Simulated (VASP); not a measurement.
# TaAl3 (I4/mmm) in VASP: notebook, part 2 of 2

VASP 6.6.1. Earlier steps stand in the parts before.

## Step 3: Single point, PBEsol

This run uses another cell than the first one, of 14.57 Å³/atom, 1.028 times its volume.

File INCAR:

```
SYSTEM = TaAl3
ALGO = Normal ; EDIFF = 1E-6
ENCUT = 520 ; GGA = PS
ISIF = 2 ; ISMEAR = 1
LASPH = .TRUE. ; LCHARG = .FALSE.
LREAL = .FALSE. ; LWAVE = .FALSE.
NBANDS = 18 ; NELM = 60
PREC = Accurate ; SIGMA = 0.1
```

File KPOINTS:

```
k-points
0
G
  8 8 8
  0 0 0
```

File POSCAR:

```
TaAl3
1.0
   -1.8713319625      1.8713319625      4.1605616022
    1.8713319625     -1.8713319625      4.1605616022
    1.8713319625      1.8713319625     -4.1605616022
Ta Al
1 3
Direct
    0.5000000000      0.5000000000      0.0000000000
    0.0000000000      0.0000000000      0.0000000000
    0.7500000000      0.2500000000      0.5000000000
    0.2500000000      0.7500000000      0.5000000000
```

Potentials or basis: VASP PAW PBE potentials, release 64 (Ta_pv, Al).

The run is started by

```sh
$ cat potpaw_PBE.64/Ta_pv/POTCAR potpaw_PBE.64/Al/POTCAR > POTCAR
$ mpirun -np 1 vasp_std > vasp.out
```

OUTCAR:

```text
SYSTEM = TaAl3
   EDIFF = 1E-6
   ENCUT = 520
   GGA = PS
   ISIF = 2
   ISMEAR = 1
   LASPH = .TRUE.
   LREAL = .FALSE.
   NELM = 60
   PREC = Accurate

 ion  position               nearest neighbor table
   1  0.500  0.500  0.000-   2 2.65   2 2.65   2 2.65   2 2.65   4 2.80   3 2.80   4 2.80   3 2.80
                             4 2.80   4 2.80   3 2.80   3 2.80
   2  0.000  0.000  0.000-   1 2.65   1 2.65   1 2.65   1 2.65   4 2.80   3 2.80   4 2.80   4 2.80
                             3 2.80   3 2.80   4 2.80   3 2.80
   3  0.750  0.250  0.500-   4 2.65   4 2.65   4 2.65   4 2.65   2 2.80   1 2.80   2 2.80   2 2.80
                             1 2.80   1 2.80   2 2.80   1 2.80
   4  0.250  0.750  0.500-   3 2.65   3 2.65   3 2.65   3 2.65   2 2.80   1 2.80   2 2.80   1 2.80
                             2 2.80   2 2.80   1 2.80   1 2.80

  LATTYP: Found a body centered tetragonal cell.
 ALAT       =     3.7426639250
 C/A-ratio  =     2.2233156306

  Lattice vectors:

 A1 = (  -1.8713319625,   1.8713319625,   4.1605616022)
 A2 = (   1.8713319625,  -1.8713319625,   4.1605616022)
 A3 = (   1.8713319625,   1.8713319625,  -4.1605616022)

Analysis of symmetry for initial positions (statically):
=====================================================================
 Subroutine PRICEL returns:
 Original cell was already a primitive cell.

 Routine SETGRP: Setting up the symmetry group for a
 body centered tetragonal supercell.

 Subroutine GETGRP returns: Found 16 space group operations
 (whereof 16 operations were pure point group operations)
 out of a pool of 16 trial point group operations.

The static configuration has the point symmetry D_4h.

Analysis of symmetry for dynamics (positions and initial velocities):
=====================================================================
 Subroutine PRICEL returns:
 Original cell was already a primitive cell.

 Routine SETGRP: Setting up the symmetry group for a
[... 124 lines left out ...]
   EFERMI =   0.00;   METHOD = LEGACY
   ISMEAR =     1;   SIGMA  =   0.10  broadening in eV -4-tet -1-fermi 0-gaus
   EFERMI_NEDOS =   21; number of points for ismear=-14 and -15
   IALGO  =     38    algorithm
   IMIX   =      4    mixing-type and parameters
     AMIX     =   0.40;   BMIX     =  1.00
     AMIX_MAG =   1.60;   BMIX_MAG =  1.00
  volume/ion in A,a.u.               =      14.57        98.32
  Fermi-wavevector in a.u.,A,eV,Ry     =   1.146165  2.165937 17.873879  1.313693
  Thomas-Fermi vector in A             =   2.282850
   LORBIT       =      0    0 simple, 1 ext, 2 COOP (PROOUT), +10 PAW based schemes
   GGA     = PS    functional components
   LHFCALC =     F    Hartree Fock is set to
   AEXX    =    0.0000 exact exchange contribution
   IVDW    =     0    specifies the selected vdW correction
   LEPSILON=     F    determine dielectric tensor
   LRPA    =     F    only Hartree local field effects (RPA)
 non-spin polarized calculation
 Methfessel and Paxton  Order N= 1 SIGMA  =   0.10
  energy-cutoff  :      520.00
  volume of cell :       58.28
 maximum number of plane-waves:      1590
 NGX is ok and might be reduce to    40
   NGX = 19   NGY = 19   NGZ = 19

 number of electron      20.0000000 magnetization

 Free energy of the ion-electron system (eV)
  ---------------------------------------------------
  ext. energy  EPLUGINS =         0.00000000
  ---------------------------------------------------
  free energy    TOTEN  =       -25.96756888 eV

  energy without entropy =      -25.96749994  energy(sigma->0) =      -25.96754590

 E-fermi :   8.7642     XC(G=0): -11.5342

 val. band max:        8.7561743322   @ k =  -0.3750   0.3750   0.3750
 cond. band min:       8.7991669694   @ k =  -0.3750   0.5000   0.3750
 fundamental gap:      0.0429926373
 Fermi energy:         8.7641884629

 k-point     1 :       0.0000    0.0000    0.0000
  band No.  band energies     occupation
      1     -25.2737      2.00000
      2     -25.2737      2.00000
      3     -25.0794      2.00000
      4      -2.6321      2.00000
      5       4.5671      2.00000
      6       5.6166      2.00000
[... 481 lines left out ...]
      5       1.2973      2.00000
      6       4.4025      2.00000
[... 10 lines left out ...]
     17      15.5287      0.00000
     18      17.0381      0.00000

 [... further k-points ...]
[... 5 lines left out ...]
  --------------------------------------------------------------------------------------
  -------------------------------------------------------------------------------------
  Total        4.0238332      4.0238332      3.8100488      0.0000000      0.0000000      0.0000000
  in kB      110.6208348    110.6208348    104.7436001      0.0000000      0.0000000      0.0000000
  external PRESSURE =     108.6617566 kB  Pullay stress =       0.0000000 kB

 VOLUME and BASIS-vectors are now :
 -----------------------------------------------------------------------------
  energy-cutoff  :      520.00
  volume of cell :       58.28
      direct lattice vectors                 reciprocal lattice vectors
    -1.871331963  1.871331963  4.160561602     0.000000000  0.267189366  0.120176084
     1.871331963 -1.871331963  4.160561602     0.267189366  0.000000000  0.120176084
     1.871331963  1.871331963 -4.160561602     0.267189366  0.267189366  0.000000000

 POSITION                                       TOTAL-FORCE (eV/Angst)
 -----------------------------------------------------------------------------------
      0.00000      0.00000      4.16056         0.000000      0.000000      0.000000
      0.00000      0.00000      0.00000         0.000000      0.000000      0.000000
      0.00000      1.87133      2.08028        -0.000000      0.000000     -0.000000
      1.87133      0.00000      2.08028         0.000000     -0.000000      0.000000
 -----------------------------------------------------------------------------------
    total drift:                               -0.000000     -0.000000      0.000000

  FREE ENERGIE OF THE ION-ELECTRON SYSTEM (eV)
  ---------------------------------------------------
  free  energy   TOTEN  =       -25.9675688790 eV

  energy  without entropy=      -25.9674999442  energy(sigma->0) =      -25.96754590
```

It took 79 s on 1 thread of Intel Xeon Platinum 8259CL at 2.50GHz (Skylake/Cascade Lake), shared host; peak memory 0.26 GiB.

Results:

```
Free energy            : -25.9676 eV
Pressure               : 10.9 GPa
Band gap on the k mesh : zero (band 10 reaches 9.03 eV, above the bottom of band 11 at 8.61 eV)
```

Caveat: the PAW data sets were made with another functional, which shifts forces and pressure a little; spin-orbit coupling is left out, which moves the levels of the heavy elements.
